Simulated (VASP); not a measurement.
# ScF3 (P4/mmm) in VASP: further runs

Runs on ScF3. Level: r2SCAN. Tasks: single point.

All numbers are computed with VASP 6.6.1; they aren't measurements. Logs are shortened: lines on timing, memory, paths and dates and some standing lists are left out, and cuts for length are marked.

### Step 1. The cell of the first run

It takes space group P4/mmm (No. 123, tetragonal). The conventional cell has a = 4.236 Å, b = 4.236 Å, c = 3.600 Å, α = 90.00°, β = 90.00°, γ = 90.00°. Sc (site symmetry 4/mmm) has 6 F at 1.80 to 2.12 Å within 2.4 Å. F (site symmetry mmm) has 2 Sc at 2.12 Å and 4 F at 2.78 Å within 2.8 Å. F (site symmetry 4/mmm) has 2 Sc at 1.80 Å within 2.4 Å.

### Step 2. Single point, r2SCAN

POSCAR reads:

```
ScF3
1.0
    4.2358118245      0.0000000000      0.0000000000
    0.0000000000      4.2358118245      0.0000000000
    0.0000000000      0.0000000000      3.6004400508
Sc F
1 3
Direct
    0.0000000000      0.0000000000      0.0000000000
    0.5000000000      0.0000000000      0.0000000000
    0.0000000000      0.5000000000      0.0000000000
    0.0000000000      0.0000000000      0.5000000000
```

INCAR.step1 reads:

```
SYSTEM = ScF3
PREC = Accurate
ENCUT = 520
ISMEAR = 0
SIGMA = 0.05
LREAL = .False.
LASPH = .True.
NELM = 80
NBANDS = 24
GGA = PE
ALGO = Normal
EDIFF = 1E-4
LWAVE = .True.
LCHARG = .False.
```

INCAR.step2 reads:

```
SYSTEM = ScF3
PREC = Accurate
ENCUT = 520
EDIFF = 1E-7
ISMEAR = 0
SIGMA = 0.05
LREAL = .False.
LASPH = .True.
NELM = 80
ALGO = Normal
ISIF = 2
LWAVE = .False.
LCHARG = .True.
METAGGA = R2SCAN
LMIXTAU = .True.
LELF = .True.
LVHAR = .True.
NBANDS = 24
ISTART = 1
```

KPOINTS reads:

```
regular mesh
0
Gamma
  6 6 6
  0 0 0
```

Potentials or basis: VASP PAW PBE potentials, release 64 (Sc_sv, F).

Command:

```console
cat potpaw_PBE.64/Sc_sv/POTCAR potpaw_PBE.64/F/POTCAR > POTCAR
cp INCAR.step1 INCAR
mpirun -np 1 vasp_std > vasp.out
cp INCAR.step2 INCAR
mpirun -np 1 vasp_std > vasp.out
```

OUTCAR:

```text
SYSTEM = ScF3
   PREC = Accurate
   ENCUT = 520
   EDIFF = 1E-7
   ISMEAR = 0
   LREAL = .False.
   LASPH = .True.
   NELM = 80
   ISIF = 2
   METAGGA = R2SCAN
   ISTART = 1

 ion  position               nearest neighbor table
   1  0.000  0.000  0.000-   4 1.80   4 1.80   2 2.12   3 2.12   3 2.12   2 2.12
   2  0.500  0.000  0.000-   1 2.12   1 2.12
   3  0.000  0.500  0.000-   1 2.12   1 2.12
   4  0.000  0.000  0.500-   1 1.80   1 1.80

  LATTYP: Found a simple tetragonal cell.
 ALAT       =     4.2358118245
 C/A-ratio  =     0.8500000000

  Lattice vectors:

 A1 = (   4.2358118245,   0.0000000000,   0.0000000000)
 A2 = (   0.0000000000,   4.2358118245,   0.0000000000)
 A3 = (   0.0000000000,   0.0000000000,   3.6004400508)

Analysis of symmetry for initial positions (statically):
=====================================================================
 Subroutine PRICEL returns:
 Original cell was already a primitive cell.

 Routine SETGRP: Setting up the symmetry group for a
 simple tetragonal supercell.

 Subroutine GETGRP returns: Found 16 space group operations
 (whereof 16 operations were pure point group operations)
 out of a pool of 16 trial point group operations.

The static configuration has the point symmetry D_4h.

Analysis of symmetry for dynamics (positions and initial velocities):
=====================================================================
 Subroutine PRICEL returns:
 Original cell was already a primitive cell.

 Routine SETGRP: Setting up the symmetry group for a
 simple tetragonal supercell.

 Subroutine GETGRP returns: Found 16 space group operations
 (whereof 16 operations were pure point group operations)
 out of a pool of 16 trial point group operations.

The dynamic configuration has the point symmetry D_4h.

 Subroutine INISYM returns: Found 16 space group operations
 (whereof 16 operations are pure point group operations),
 and found     1 'primitive' translations

----------------------------------------------------------------------------------------

                                     Primitive cell

  volume of cell :      64.5995

  direct lattice vectors                    reciprocal lattice vectors
     4.235811824  0.000000000  0.000000000     0.236082253  0.000000000  0.000000000
     0.000000000  4.235811824  0.000000000     0.000000000  0.236082253  0.000000000
     0.000000000  0.000000000  3.600440051     0.000000000  0.000000000  0.277743827

  length of vectors
     4.235811824  4.235811824  3.600440051     0.236082253  0.236082253  0.277743827

  position of ions in fractional coordinates (direct lattice)
     0.000000000  0.000000000  0.000000000
     0.500000000  0.000000000  0.000000000
     0.000000000  0.500000000  0.000000000
     0.000000000  0.000000000  0.500000000

  ion indices of the primitive-cell ions
   primitive index   ion index
                 1           1
                 2           2
                 3           3
                 4           4

----------------------------------------------------------------------------------------

 KPOINTS: regular mesh

Automatic generation of k-mesh.
 Grid dimensions read from file:
 generate k-points for:    6    6    6

 Generating k-lattice:

  Cartesian coordinates                     Fractional coordinates (reciprocal lattice)
     0.039347042  0.000000000  0.000000000     0.166666667  0.000000000  0.000000000
     0.000000000  0.039347042  0.000000000     0.000000000  0.166666667  0.000000000
     0.000000000  0.000000000  0.046290638     0.000000000  0.000000000  0.166666667

  Length of vectors
     0.039347042  0.039347042  0.046290638

  Shift w.r.t. Gamma in fractional coordinates (k-lattice)
     0.000000000  0.000000000  0.000000000

 Subroutine IBZKPT returns following result:
 ===========================================

 Found     40 irreducible k-points:

 Following reciprocal coordinates:
            Coordinates               Weight
  0.000000  0.000000  0.000000      1.000000
  0.166667  0.000000  0.000000      4.000000
[... 51 lines left out ...]
      3     -29.4140      2.00000
      4     -29.2238      2.00000
      5     -27.0129      2.00000
      6     -24.3382      2.00000
[... 16 lines left out ...]
     23       9.2142      0.00000
     24      13.5501      0.00000

 k-point     4 :       0.5000    0.0000    0.0000
  band No.  band energies     occupation
      1     -51.6692      2.00000
      2     -29.8330      2.00000
      3     -29.4723      2.00000
      4     -29.2233      2.00000
      5     -27.0120      2.00000
      6     -24.3341      2.00000
[... 16 lines left out ...]
     23       8.1133      0.00000
     24      14.0321      0.00000

 k-point     5 :       0.1667    0.1667    0.0000
  band No.  band energies     occupation
      1     -51.6702      2.00000
      2     -29.8339      2.00000
      3     -29.2907      2.00000
      4     -29.2896      2.00000
      5     -27.0137      2.00000
      6     -24.2623      2.00000
[... 16 lines left out ...]
     23      11.1251      0.00000
     24      11.2769      0.00000

 k-point     6 :       0.3333    0.1667    0.0000
  band No.  band energies     occupation
      1     -51.6692      2.00000
      2     -29.8330      2.00000
      3     -29.4134      2.00000
      4     -29.2892      2.00000
      5     -27.0117      2.00000
      6     -24.2109      2.00000
[... 16 lines left out ...]
     23       9.4095      0.00000
     24      11.7664      0.00000
[... 379 lines left out ...]
 k-point    21 :       0.0000    0.0000    0.3333
  band No.  band energies     occupation
      1     -51.6498      2.00000
      2     -31.2443      2.00000
      3     -29.2099      2.00000
      4     -29.2099      2.00000
      5     -24.6987      2.00000
      6     -24.3866      2.00000
[... 16 lines left out ...]
     23      10.7494      0.00000
     24      13.5862      0.00000

 k-point    22 :       0.1667    0.0000    0.3333
  band No.  band energies     occupation
      1     -51.6492      2.00000
      2     -31.2437      2.00000
      3     -29.2749      2.00000
      4     -29.2094      2.00000
      5     -24.6960      2.00000
      6     -24.3421      2.00000
[... 16 lines left out ...]
     23      10.8554      0.00000
     24      12.1005      0.00000

 k-point    23 :       0.3333    0.0000    0.3333
  band No.  band energies     occupation
      1     -51.6482      2.00000
      2     -31.2424      2.00000
      3     -29.3974      2.00000
      4     -29.2085      2.00000
      5     -24.6932      2.00000
      6     -24.3205      2.00000
[... 16 lines left out ...]
     23      10.2301      0.00000
     24      11.4442      0.00000

 k-point    24 :       0.5000    0.0000    0.3333
  band No.  band energies     occupation
      1     -51.6477      2.00000
      2     -31.2418      2.00000
      3     -29.4553      2.00000
      4     -29.2080      2.00000
      5     -24.6925      2.00000
      6     -24.3171      2.00000
[... 16 lines left out ...]
     23       9.3672      0.00000
     24      11.6868      0.00000

 [... further k-points ...]
[... 5 lines left out ...]
  --------------------------------------------------------------------------------------
  -------------------------------------------------------------------------------------
  Total       -3.7422961     -3.7422961     17.9140518      0.0000000     -0.0000000      0.0000000
  in kB      -92.8153547    -92.8153547    444.2991753      0.0000000     -0.0000000      0.0000000
  external PRESSURE =      86.2228220 kB  Pullay stress =       0.0000000 kB

 VOLUME and BASIS-vectors are now :
 -----------------------------------------------------------------------------
  energy-cutoff  :      520.00
  volume of cell :       64.60
      direct lattice vectors                 reciprocal lattice vectors
     4.235811824  0.000000000  0.000000000     0.236082253  0.000000000  0.000000000
     0.000000000  4.235811824  0.000000000     0.000000000  0.236082253  0.000000000
     0.000000000  0.000000000  3.600440051     0.000000000  0.000000000  0.277743827

 POSITION                                       TOTAL-FORCE (eV/Angst)
 -----------------------------------------------------------------------------------
      0.00000      0.00000      0.00000         0.000000      0.000000      0.000000
      2.11791      0.00000      0.00000         0.000000      0.000000      0.000000
      0.00000      2.11791      0.00000         0.000000      0.000000      0.000000
      0.00000      0.00000      1.80022         0.000000      0.000000      0.000000
 -----------------------------------------------------------------------------------
    total drift:                                0.000000      0.000000     -0.000000

  FREE ENERGIE OF THE ION-ELECTRON SYSTEM (eV)
  ---------------------------------------------------
  free  energy   TOTEN  =       -36.5398821141 eV

  energy  without entropy=      -36.5398821141  energy(sigma->0) =      -36.53988211
```

Wall time 2.9 min (1 thread of AMD EPYC 7R13 (Zen 3), shared host); peak memory 0.17 GiB.

What came out:

```
Free energy            : -36.5399 eV
Pressure               : 8.6 GPa
Band gap on the k mesh : 6.52 eV (least direct gap 6.90 eV)
```

Caveat: the stress differs along the axes, from -9 to 44 GPa; the PAW data sets were made with another functional, which shifts forces and pressure a little. A k mesh can miss the band edges.

### Step 3. Single point, r2SCAN

POSCAR reads:

```
ScF3
1.0
    3.7758600141      0.0000000000      0.0000000000
    0.0000000000      3.7758600141      0.0000000000
    0.0000000000      0.0000000000      4.5310320169
Sc F
1 3
Direct
    0.0000000000      0.0000000000      0.0000000000
    0.5000000000      0.0000000000      0.0000000000
    0.0000000000      0.5000000000      0.0000000000
    0.0000000000      0.0000000000      0.5000000000
```

INCAR.step1 reads:

```
SYSTEM = ScF3
  ALGO = Normal
  EDIFF = 1E-4
  ENCUT = 520
  GGA = PE
  ISMEAR = 0
  LASPH = .TRUE.
  LCHARG = .FALSE.
  LREAL = .FALSE.
  LWAVE = .TRUE.
  NBANDS = 24
  NELM = 60
  PREC = Accurate
  SIGMA = 0.05
```

INCAR.step2 reads:

```
SYSTEM = ScF3
  ALGO = Normal
  EDIFF = 1E-7
  ENCUT = 520
  ISIF = 2
  ISMEAR = 0
  ISTART = 1
  LASPH = .TRUE.
  LCHARG = .FALSE.
  LMIXTAU = .TRUE.
  LREAL = .FALSE.
  LWAVE = .FALSE.
  METAGGA = R2SCAN
  NBANDS = 24
  NELM = 60
  PREC = Accurate
  SIGMA = 0.05
```

KPOINTS reads:

```
k-points
0
G
  6 6 6
  0 0 0
```

Potentials or basis: VASP PAW PBE potentials, release 64 (Sc_sv, F).

Command:

```console
cat potpaw_PBE.64/Sc_sv/POTCAR potpaw_PBE.64/F/POTCAR > POTCAR
cp INCAR.step1 INCAR
mpirun -np 1 vasp_std > vasp.out
cp INCAR.step2 INCAR
mpirun -np 1 vasp_std > vasp.out
```

Run time: 2.7 min. Hardware: 1 thread of AMD EPYC 7R13 (Zen 3), shared host; peak memory 0.18 GiB.

Results (log left out):

```yaml
Free_energy: -36.5773 eV
Pressure: 9.0 GPa
Band_gap_on_the_k_mesh: 6.11 eV (least direct gap 6.13 eV)
```

Stress tensor (GPa, compression positive):
```
 22.62   0.00   0.00
  0.00  22.62   0.00
  0.00   0.00 -18.27
```

Levels at points of the mesh, in eV from the valence-band top:
```tsv
k point	band 12	band 13	band 14	band 15	band 16	band 17	band 18	band 19	band 20	band 21
(0.00, 0.00, 0.00)	-2.17	-2.17	-0.72	-0.02	-0.02	6.11	6.16	6.16	6.75	8.39
(0.50, 0.00, 0.00)	-2.76	-2.62	-0.81	-0.36	0.00	6.23	7.31	7.36	7.40	9.81
(0.50, 0.50, 0.00)	-3.11	-1.60	-0.93	-0.32	-0.32	7.48	7.48	7.83	8.29	12.06
(0.00, 0.00, 0.50)	-2.16	-2.16	-1.87	-0.21	-0.21	6.12	6.56	6.56	8.48	8.63
(0.50, 0.00, 0.50)	-2.69	-2.60	-1.83	-0.17	-0.13	6.62	7.37	7.66	8.62	10.46
(0.50, 0.50, 0.50)	-3.33	-1.79	-1.59	-0.08	-0.08	7.74	7.74	8.31	9.53	11.69
```

Caveat: the stress differs along the axes, from -18 to 23 GPa; the PAW data sets were made with another functional, which shifts forces and pressure a little.

### Step 4. Single point, r2SCAN

POSCAR reads:

```
ScF3
1.0
    4.3589119803      0.0000000000      0.0000000000
    0.0000000000      4.3589119803      0.0000000000
    0.0000000000      0.0000000000      3.3999513446
Sc F
1 3
Direct
    0.0000000000      0.0000000000      0.0000000000
    0.5000000000      0.0000000000      0.0000000000
    0.0000000000      0.5000000000      0.0000000000
    0.0000000000      0.0000000000      0.5000000000
```

INCAR.step1 reads:

```
SYSTEM = ScF3
PREC = Accurate
ENCUT = 520
ISMEAR = 0
SIGMA = 0.05
LREAL = .FALSE.
LASPH = .TRUE.
NELM = 100
NBANDS = 24
GGA = PE
ALGO = Normal
EDIFF = 1E-4
LWAVE = .TRUE.
LCHARG = .FALSE.
```

INCAR.step2 reads:

```
SYSTEM = ScF3
PREC = Accurate
ENCUT = 520
EDIFF = 1E-6
ISMEAR = 0
SIGMA = 0.05
LREAL = .FALSE.
LASPH = .TRUE.
NELM = 100
ALGO = Normal
ISIF = 2
LWAVE = .FALSE.
LCHARG = .FALSE.
METAGGA = R2SCAN
LMIXTAU = .TRUE.
NBANDS = 24
ISTART = 1
```

KPOINTS reads:

```
regular mesh
0
G
  6 6 6
  0 0 0
```

Command:

```console
cat potpaw_PBE.64/Sc_sv/POTCAR potpaw_PBE.64/F/POTCAR > POTCAR
cp INCAR.step1 INCAR
mpirun -np 1 vasp_std > vasp.out
cp INCAR.step2 INCAR
mpirun -np 1 vasp_std > vasp.out
```

Run time: 2.5 min. Hardware: 1 thread of AMD EPYC 7R13 (Zen 3), shared host; peak memory 0.17 GiB.

Results (log left out):

- Free energy: -34.8373 eV
- Pressure: 18.0 GPa
- Band gap on the k mesh: 6.20 eV (least direct gap 6.45 eV)

Stress tensor (GPa, compression positive):
```
-13.84   0.00   0.00
  0.00 -13.84   0.00
  0.00   0.00  81.81
```

Levels at points of the mesh, in eV from the valence-band top:
```csv
k point,band 14,band 15,band 16,band 17,band 18,band 19
"(0.00, 0.00, 0.00)",-0.45,-0.44,-0.26,6.20,6.20,6.24
"(0.50, 0.00, 0.00)",-0.70,-0.56,-0.34,6.21,6.67,6.79
"(0.50, 0.50, 0.00)",-0.55,-0.55,-0.04,6.68,6.68,7.22
"(0.00, 0.00, 0.50)",-0.73,-0.39,-0.39,6.44,7.38,8.41
"(0.50, 0.00, 0.50)",-0.71,-0.63,-0.61,6.95,8.02,8.43
"(0.50, 0.50, 0.50)",-0.61,-0.61,0.00,7.37,8.72,8.72
```

Caveat: the stress differs along the axes, from -14 to 82 GPa; the PAW data sets were made with another functional, which shifts forces and pressure a little.

### Step 5. Single point, r2SCAN

POSCAR reads:

```
ScF3
1.0
    3.6764487494      0.0000000000      0.0000000000
    0.0000000000      3.6764487494      0.0000000000
    0.0000000000      0.0000000000      4.7793833742
Sc F
1 3
Direct
    0.0000000000      0.0000000000      0.0000000000
    0.5000000000      0.0000000000      0.0000000000
    0.0000000000      0.5000000000      0.0000000000
    0.0000000000      0.0000000000      0.5000000000
```

INCAR.step1 reads:

```
SYSTEM = ScF3
ALGO = Normal
EDIFF = 1E-4
ENCUT = 520
GGA = PE
ISMEAR = 0
LASPH = .True.
LCHARG = .False.
LREAL = .False.
LWAVE = .True.
NBANDS = 24
NELM = 60
PREC = Accurate
SIGMA = 0.05
```

INCAR.step2 reads:

```
SYSTEM = ScF3
ALGO = Normal
EDIFF = 1E-6
ENCUT = 520
ISIF = 2
ISMEAR = 0
ISTART = 1
LASPH = .True.
LCHARG = .False.
LMIXTAU = .True.
LREAL = .False.
LWAVE = .False.
METAGGA = R2SCAN
NBANDS = 24
NELM = 60
PREC = Accurate
SIGMA = 0.05
```

KPOINTS reads:

```
k-points
0
Gamma
  6 6 6
  0 0 0
```

Command:

```console
cat potpaw_PBE.64/Sc_sv/POTCAR potpaw_PBE.64/F/POTCAR > POTCAR
cp INCAR.step1 INCAR
mpirun -np 1 vasp_std > vasp.out
cp INCAR.step2 INCAR
mpirun -np 1 vasp_std > vasp.out
```

Wall time 3.2 min (1 thread of AMD EPYC 7R13 (Zen 3), shared host); peak memory 0.17 GiB.

Results (log left out):

| Quantity | Value |
| --- | --- |
| Free energy | -35.5181 eV |
| Pressure | 15.8 GPa |
| Band gap on the k mesh | 5.37 eV (least direct gap 5.40 eV) |

Stress tensor (GPa, compression positive):
```
 35.05   0.00   0.00
  0.00  35.05   0.00
  0.00   0.00 -22.60
```

Levels at points of the mesh, in eV from the valence-band top:
```csv
k point,band 12,band 13,band 14,band 15,band 16,band 17,band 18,band 19,band 20,band 21
"(0.00, 0.00, 0.00)",-3.13,-3.13,-0.86,-0.03,-0.03,5.37,5.45,5.45,5.70,8.02
"(0.50, 0.00, 0.00)",-3.86,-3.43,-0.91,-0.45,0.00,5.54,6.38,6.83,6.88,9.59
"(0.50, 0.50, 0.00)",-4.34,-2.62,-0.98,-0.37,-0.37,6.95,6.98,6.98,7.90,11.65
"(0.00, 0.00, 0.50)",-3.12,-3.12,-1.75,-0.15,-0.15,5.37,5.72,5.72,7.57,8.15
"(0.50, 0.00, 0.50)",-3.82,-3.42,-1.68,-0.30,-0.11,5.79,6.83,7.05,7.71,10.06
"(0.50, 0.50, 0.50)",-4.44,-2.62,-1.61,-0.23,-0.23,7.15,7.15,7.91,8.43,11.16
```

Caveat: the stress differs along the axes, from -23 to 35 GPa; the PAW data sets were made with another functional, which shifts forces and pressure a little. A k mesh can miss the band edges.

### Step 6. Overview

| cell | gap on the mesh (eV) | pressure (GPa) |
| --- | --- | --- |
| a = 4.236, b = 4.236, c = 3.600 Å, 4 atoms | 6.52 | 8.6 |
| a = 3.776, b = 3.776, c = 4.531 Å, 4 atoms | 6.11 | 9.0 |
| a = 4.359, b = 4.359, c = 3.400 Å, 4 atoms | 6.20 | 18.0 |
| a = 3.676, b = 3.676, c = 4.779 Å, 4 atoms | 5.37 | 15.8 |

Alike in all rows: task single point; level r2SCAN; potentials or basis VASP PAW PBE potentials, release 64 (Sc_sv, F); no spin polarisation; k mesh 6 × 6 × 6; cutoff (eV) 520; smearing gaussian 0.05 eV.

Caveats: the PAW data sets were made with another functional, which shifts forces and pressure a little; the stress differs along the axes, from -9 to 44 GPa (at least some runs); the stress differs along the axes, from -18 to 23 GPa (at least some runs); the stress differs along the axes, from -14 to 82 GPa (at least some runs); the stress differs along the axes, from -23 to 35 GPa (at least some runs).

Total energies depend on the potentials used, so only differences within one code and one set of settings carry meaning.
